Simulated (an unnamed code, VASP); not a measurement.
# La2O3 in two plane-wave programs, part 2 of 3

One calculation is typed for both programs; each brings its own data sets. How far apart do they land? The cell is taken from a series of runs on this material, whose earlier steps may have relaxed, scaled, displaced or heated it; both programs get it as it stands.

VASP 6.6.1 and the unnamed code.

So far: Starting point; the unnamed code: zone-centre phonons, PBE.

**3. VASP: zone-centre phonons, PBE**

Level of this step: PBE; plane waves and PAW (O, La) (VASP).

The same cell, functional and mesh now go to VASP, with its own data sets.

Lines of VASP's logs that name or quote its potential files are left out.

INCAR reads:

```
SYSTEM = La2O3
PREC = Accurate
ENCUT = 600
EDIFF = 1E-08
NELM = 200
ISMEAR = 0
SIGMA = 0.01
LREAL = .FALSE.
ALGO = Normal
GGA = PE
NBANDS = 26
LASPH = .TRUE.
LORBIT = 11
LWAVE = .FALSE.
LCHARG = .FALSE.
ISIF = 2
IBRION = 8
LEPSILON = .TRUE.
GGA_COMPAT = .FALSE.
EFERMI = MIDGAP
LMAXMIX = 6
KPAR = 2
```

POSCAR reads:

```
La2O3
1.0
    3.9108000051      0.0000000000      0.0000000000
   -1.9554000025      3.3868521536      0.0000000000
    0.0000000000      0.0000000000      6.0311665615
O La
3 2
Direct
    0.6666666666      0.3333333332      0.3530247090
    0.3333333332      0.6666666666      0.6469752910
    0.9999999999      0.9999999999      1.0000000000
    0.6666666666      0.3333333332      0.7556237006
    0.3333333332      0.6666666666      0.2443762994
```

KPOINTS reads:

```
Automatic mesh
0
Gamma
9 9 4
0 0 0
```

PAW data sets: O and La (PBE family, release 64).

On the command line:

```console
mpirun -np 2 vasp_std
```

Log:

```text
[banner, memory and clock lines left out]
running    2 mpi-ranks, on    1 nodes
 distrk:  each k-point on    1 cores,    2 groups
 distr:  one band on    1 cores,    1 groups

 POSCAR found type information on POSCAR O La
 POSCAR found :  2 types and       5 ions
 LDA part: xc-table for (Slater+PW92), standard interpolation
 POSCAR, INCAR and KPOINTS ok, starting setup
 FFT: planning ... GRIDC
 FFT: planning ... GRID_SOFT
 FFT: planning ... GRID
 WAVECAR not read
 entering main loop
       N       E                     dE             d eps       ncg     rms          rms(c)
DAV:   1     0.493037407830E+03    0.49304E+03   -0.17276E+04  2332   0.266E+03
DAV:   2     0.935134454813E+02   -0.39952E+03   -0.38715E+03  3116   0.390E+02
DAV:   3    -0.297085843984E+02   -0.12322E+03   -0.12061E+03  3832   0.216E+02
DAV:   4    -0.463558871428E+02   -0.16647E+02   -0.16618E+02  3854   0.848E+01
DAV:   5    -0.473986925045E+02   -0.10428E+01   -0.10422E+01  3848   0.243E+01    0.151E+01
DAV:   6    -0.417992649351E+02    0.55994E+01   -0.49543E+01  3552   0.411E+01    0.766E+00
DAV:   7    -0.417928216378E+02    0.64433E-02   -0.52848E+00  4376   0.230E+01    0.361E+00
DAV:   8    -0.417892787002E+02    0.35429E-02   -0.54187E-01  3936   0.626E+00    0.126E+00
DAV:   9    -0.417839423505E+02    0.53363E-02   -0.88071E-02  3944   0.241E+00    0.376E-01
DAV:  10    -0.417863662259E+02   -0.24239E-02   -0.33669E-02  3840   0.123E+00    0.182E-01
DAV:  11    -0.417872472901E+02   -0.88106E-03   -0.93751E-03  3928   0.737E-01    0.125E-01
DAV:  12    -0.417874758601E+02   -0.22857E-03   -0.21393E-03  3440   0.338E-01    0.593E-02
DAV:  13    -0.417875042776E+02   -0.28418E-04   -0.11367E-03  4152   0.230E-01    0.232E-02
DAV:  14    -0.417875104484E+02   -0.61708E-05   -0.14661E-04  3656   0.912E-02    0.129E-02
DAV:  15    -0.417875084760E+02    0.19724E-05   -0.39644E-05  4152   0.462E-02    0.263E-03
DAV:  16    -0.417875086244E+02   -0.14840E-06   -0.35854E-06  3664   0.131E-02    0.336E-03
DAV:  17    -0.417875084146E+02    0.20976E-06   -0.97492E-07  4224   0.753E-03    0.991E-04
DAV:  18    -0.417875084263E+02   -0.11711E-07   -0.16971E-07  3528   0.276E-03    0.281E-04
DAV:  19    -0.417875084185E+02    0.78867E-08   -0.29999E-08  2480   0.154E-03
   1 F= -.41787508E+02 E0= -.41787508E+02  d E =0.000000E+00
 Linear response reoptimize wavefunctions to high precision
DAV:   1    -0.417875084187E+02   -0.23510E-09   -0.11214E-08  2736   0.133E-03
DAV:   2    -0.417875084188E+02   -0.96406E-10   -0.14058E-09  2200   0.587E-04
DAV:   3    -0.417875084189E+02   -0.78217E-10   -0.65244E-10  2088   0.473E-04
 Linear response G [H, r] |phi>, progress :
  Direction:   1
       N       E                     dE             d eps       ncg     rms
 LRF_COMMUTATOR internal error: the vector H(1)-e(1) S(1) |phi(0)> is not orthog
 onal to |phi(0)> (-1.482655958250124E-004,-1.412064909445121E-015)
 LRF_COMMUTATOR internal error: the vector H(1)-e(1) S(1) |phi(0)> is not orthog
 onal to |phi(0)> (1.184028301012448E-004,6.853892453584365E-015)
RMM:   1    -0.157755632886E+03   -0.15776E+03    0.57382E+02  3621   0.301E+02
 LRF_COMMUTATOR internal error: the vector H(1)-e(1) S(1) |phi(0)> is not orthog
 onal to |phi(0)> (-1.482655958250124E-004,-1.412064909445121E-015)
 LRF_COMMUTATOR internal error: the vector H(1)-e(1) S(1) |phi(0)> is not orthog
 onal to |phi(0)> (1.184028301012448E-004,6.853892453584365E-015)
RMM:   2    -0.126494317109E+03    0.31261E+02   -0.11526E+02  3752   0.104E+02
 LRF_COMMUTATOR internal error: the vector H(1)-e(1) S(1) |phi(0)> is not orthog
 onal to |phi(0)> (-1.482655958250124E-004,-1.412064909445121E-015)
 LRF_COMMUTATOR internal error: the vector H(1)-e(1) S(1) |phi(0)> is not orthog
 onal to |phi(0)> (1.184028301012448E-004,6.853892453584365E-015)
RMM:   3    -0.137866980041E+03   -0.11373E+02   -0.90980E+01  5309   0.374E+01
RMM:   4    -0.139864094319E+03   -0.19971E+01   -0.10372E+01  5707   0.147E+01
RMM:   5    -0.140572050455E+03   -0.70796E+00   -0.35479E+00  5814   0.715E+00
RMM:   6    -0.140826885878E+03   -0.25484E+00   -0.10409E+00  5837   0.424E+00
RMM:   7    -0.140900101477E+03   -0.73216E-01   -0.39542E-01  5699   0.242E+00
RMM:   8    -0.140929133331E+03   -0.29032E-01   -0.14110E-01  5571   0.154E+00
RMM:   9    -0.140939156070E+03   -0.10023E-01   -0.65254E-02  5476   0.970E-01
RMM:  10    -0.140943716312E+03   -0.45602E-02   -0.23499E-02  5382   0.661E-01
RMM:  11    -0.140945342580E+03   -0.16263E-02   -0.95158E-03  5233   0.462E-01
RMM:  12    -0.140946144887E+03   -0.80231E-03   -0.11826E-03  5078   0.352E-01
RMM:  13    -0.140946435905E+03   -0.29102E-03   -0.20487E-03  5007   0.271E-01
RMM:  14    -0.140946546089E+03   -0.11018E-03    0.11738E-03  4908   0.240E-01
RMM:  15    -0.140946673622E+03   -0.12753E-03   -0.41234E-04  4966   0.214E-01
RMM:  16    -0.140946725079E+03   -0.51457E-04    0.11257E-03  4945   0.205E-01
[...]
RMM:   8    -0.376939263388E+00   -0.72102E-05    0.25198E-05  5440   0.156E-02    0.131E-03
RMM:   9    -0.376940722269E+00   -0.14589E-05    0.24782E-05  5452   0.953E-03    0.494E-04
RMM:  10    -0.376942349021E+00   -0.16268E-05    0.20046E-05  5292   0.643E-03    0.407E-04
RMM:  11    -0.376942422174E+00   -0.73153E-07    0.14327E-05  5202   0.490E-03    0.139E-04
[...]
RMM:  14    -0.376943512285E+00   -0.99653E-06    0.50393E-06  5073   0.300E-03    0.306E-04
RMM:  15    -0.376944101900E+00   -0.58962E-06    0.38989E-06  5041   0.280E-03    0.416E-04
RMM:  16    -0.376945662299E+00   -0.15604E-05    0.22739E-06  4965   0.284E-03    0.684E-04
RMM:  17    -0.376944977777E+00    0.68452E-06    0.19064E-06  5028   0.266E-03    0.528E-04
RMM:  18    -0.376944579306E+00    0.39847E-06    0.94568E-07  5013   0.257E-03    0.439E-04
RMM:  19    -0.376942802494E+00    0.17768E-05    0.10675E-06  5175   0.293E-03    0.424E-05
RMM:  20    -0.376942613678E+00    0.18882E-06    0.57830E-07  4945   0.258E-03    0.878E-05
RMM:  21    -0.376942586878E+00    0.26800E-07    0.41775E-07  4857   0.253E-03    0.105E-04
[...]
RMM:  25    -0.376943182576E+00   -0.75874E-07   -0.14619E-08  4854   0.254E-03    0.141E-05
RMM:  26    -0.376943136410E+00    0.46166E-07    0.26554E-08  4862   0.254E-03    0.287E-05
RMM:  27    -0.376943201142E+00   -0.64732E-07   -0.40016E-08  4891   0.255E-03    0.310E-05
RMM:  28    -0.376943294850E+00   -0.93708E-07   -0.63383E-09  4931   0.255E-03    0.156E-05
RMM:  29    -0.376943333536E+00   -0.38685E-07   -0.69020E-08  4954   0.256E-03    0.163E-05
RMM:  30    -0.376943367762E+00   -0.34227E-07   -0.42592E-09  4983   0.256E-03    0.894E-06
RMM:  31    -0.376943386409E+00   -0.18647E-07   -0.10135E-07  5028   0.257E-03    0.476E-06
RMM:  32    -0.376943385149E+00    0.12601E-08   -0.60050E-08  5040   0.257E-03    0.321E-06
 first order change of Fermi-energy  -0.70008E-04
 force on displaced ion       3 direction 3 :  -0.000  -0.000  -5.971
 Born effective charge ion    3 direction 3 :   0.000   0.000  -2.571
 Linear response progress:
  Degree of freedom:   5/  6
       N       E                     dE             d eps       ncg     rms          rms(c)
RMM:   1    -0.220736845660E+00   -0.22074E+00   -0.16189E+00 12156   0.414E+01
RMM:   2    -0.250144855702E+00   -0.29408E-01   -0.90759E-02 14440   0.268E+00    0.149E-01
RMM:   3    -0.254698944023E+00   -0.45541E-02   -0.31823E-02 20509   0.840E-01    0.105E-01
RMM:   4    -0.255679663774E+00   -0.98072E-03   -0.54278E-03 22404   0.334E-01    0.824E-02
RMM:   5    -0.257353908432E+00   -0.16742E-02   -0.18713E-03 21201   0.256E-01    0.162E-02
RMM:   6    -0.257637261244E+00   -0.28335E-03   -0.10860E-03 23719   0.131E-01    0.125E-02
RMM:   7    -0.257681791293E+00   -0.44530E-04   -0.41974E-04 22873   0.842E-02    0.966E-03
RMM:   8    -0.257841163736E+00   -0.15937E-03   -0.22718E-04 23007   0.567E-02    0.467E-03
RMM:   9    -0.257944452906E+00   -0.10329E-03   -0.16908E-04 22467   0.391E-02    0.315E-03
RMM:  10    -0.258004553069E+00   -0.60100E-04   -0.26398E-04 22702   0.282E-02    0.166E-03
RMM:  11    -0.258053318234E+00   -0.48765E-04   -0.27541E-04 22223   0.222E-02    0.709E-04
RMM:  12    -0.258038527595E+00    0.14791E-04   -0.24886E-04 22031   0.154E-02    0.570E-04
RMM:  13    -0.258044991593E+00   -0.64640E-05   -0.22184E-04 21170   0.126E-02    0.641E-04
RMM:  14    -0.258055469482E+00   -0.10478E-04   -0.19495E-04 21621   0.106E-02    0.384E-04
[...]
RMM:  20    -0.258074287972E+00    0.60370E-06   -0.10590E-04 20482   0.632E-03    0.226E-04
RMM:  21    -0.258074402941E+00   -0.11497E-06   -0.96272E-05 19914   0.613E-03    0.285E-04
RMM:  22    -0.258074378718E+00    0.24223E-07   -0.87477E-05 20024   0.596E-03    0.340E-04
RMM:  23    -0.258074345511E+00    0.33207E-07   -0.79586E-05 19921   0.585E-03    0.390E-04
RMM:  24    -0.258074258082E+00    0.87429E-07   -0.72963E-05 19731   0.577E-03    0.434E-04
RMM:  25    -0.258074326338E+00   -0.68256E-07   -0.66501E-05 19745   0.569E-03    0.464E-04
RMM:  26    -0.258074510873E+00   -0.18454E-06   -0.61378E-05 19550   0.567E-03    0.483E-04
RMM:  27    -0.258074518020E+00   -0.71469E-08   -0.56488E-05 19583   0.563E-03    0.509E-04
 first order change of Fermi-energy   0.10723E-04
 force on displaced ion       4 direction 1 :  -6.427  -0.001   0.003
 Born effective charge ion    4 direction 1 :   4.241   0.000  -0.000
 Linear response progress:
  Degree of freedom:   6/  6
       N       E                     dE             d eps       ncg     rms          rms(c)
RMM:   1    -0.277098376487E+00   -0.27710E+00   -0.13873E+00  3111   0.391E+01
RMM:   2    -0.305932528285E+00   -0.28834E-01   -0.92884E-02  3628   0.292E+00    0.154E-01
RMM:   3    -0.311219426448E+00   -0.52869E-02   -0.37691E-02  4769   0.973E-01    0.120E-01
RMM:   4    -0.312362157131E+00   -0.11427E-02   -0.60380E-03  5500   0.369E-01    0.977E-02
RMM:   5    -0.314056564001E+00   -0.16944E-02   -0.26835E-03  4605   0.346E-01    0.315E-02
RMM:   6    -0.314368286345E+00   -0.31172E-03   -0.13483E-03  5878   0.149E-01    0.208E-02
RMM:   7    -0.314701995274E+00   -0.33371E-03   -0.55689E-04  5590   0.113E-01    0.179E-02
RMM:   8    -0.314761991053E+00   -0.59996E-04   -0.22172E-04  5506   0.722E-02    0.112E-02
RMM:   9    -0.314894249550E+00   -0.13226E-03   -0.14025E-04  5667   0.456E-02    0.574E-03
RMM:  10    -0.314970628809E+00   -0.76379E-04   -0.97292E-06  5747   0.306E-02    0.399E-03
RMM:  11    -0.315032252477E+00   -0.61624E-04   -0.35321E-05  5678   0.236E-02    0.159E-03
RMM:  12    -0.315062031128E+00   -0.29779E-04   -0.23240E-05  5629   0.164E-02    0.904E-04
RMM:  13    -0.315059828157E+00    0.22030E-05   -0.14405E-05  5520   0.121E-02    0.812E-04
RMM:  14    -0.315072396658E+00   -0.12569E-04   -0.97036E-06  5403   0.101E-02    0.321E-04
[...]
RMM:  38    -0.315084589237E+00   -0.10113E-06   -0.20992E-07  5301   0.586E-03    0.130E-05
RMM:  39    -0.315084564817E+00    0.24420E-07   -0.13122E-07  5306   0.587E-03    0.112E-05
RMM:  40    -0.315084563333E+00    0.14848E-08   -0.24464E-07  5348   0.587E-03    0.104E-05
RMM:  41    -0.315084559804E+00    0.35286E-08   -0.20175E-07  5369   0.587E-03    0.101E-05
RMM:  42    -0.315084540566E+00    0.19238E-07   -0.33849E-07  5396   0.588E-03    0.874E-06
RMM:  43    -0.315084529293E+00    0.11273E-07   -0.26780E-07  5428   0.588E-03    0.798E-06
RMM:  44    -0.315084529546E+00   -0.25242E-09   -0.28751E-07  5451   0.589E-03    0.815E-06
RMM:  45    -0.315084513749E+00    0.15797E-07   -0.13851E-07  5472   0.589E-03    0.790E-06
 first order change of Fermi-energy   0.19516E+00
 force on displaced ion       4 direction 3 :  -0.000  -0.000 -12.929
 Born effective charge ion    4 direction 3 :   0.000   0.000   3.852
 Born effective charges drift removed
 Linear response finished
```

[end of part 2 of 3]

[Lines on the potential files, build, host, timing and source positions are cut from VASP's logs without a mark.]

[Logs are printed without paths, hosts, clocks, repeated set-up lines and the standing remarks that a program may print on its own settings, such as how far it seeks lower states.]

[Hosts, paths, dates, database ids (printed as entryN), source tags and the programs' standing remarks are cut or masked in the printed files.]

[VASP runs that did not converge can be left out without a line of their own.]
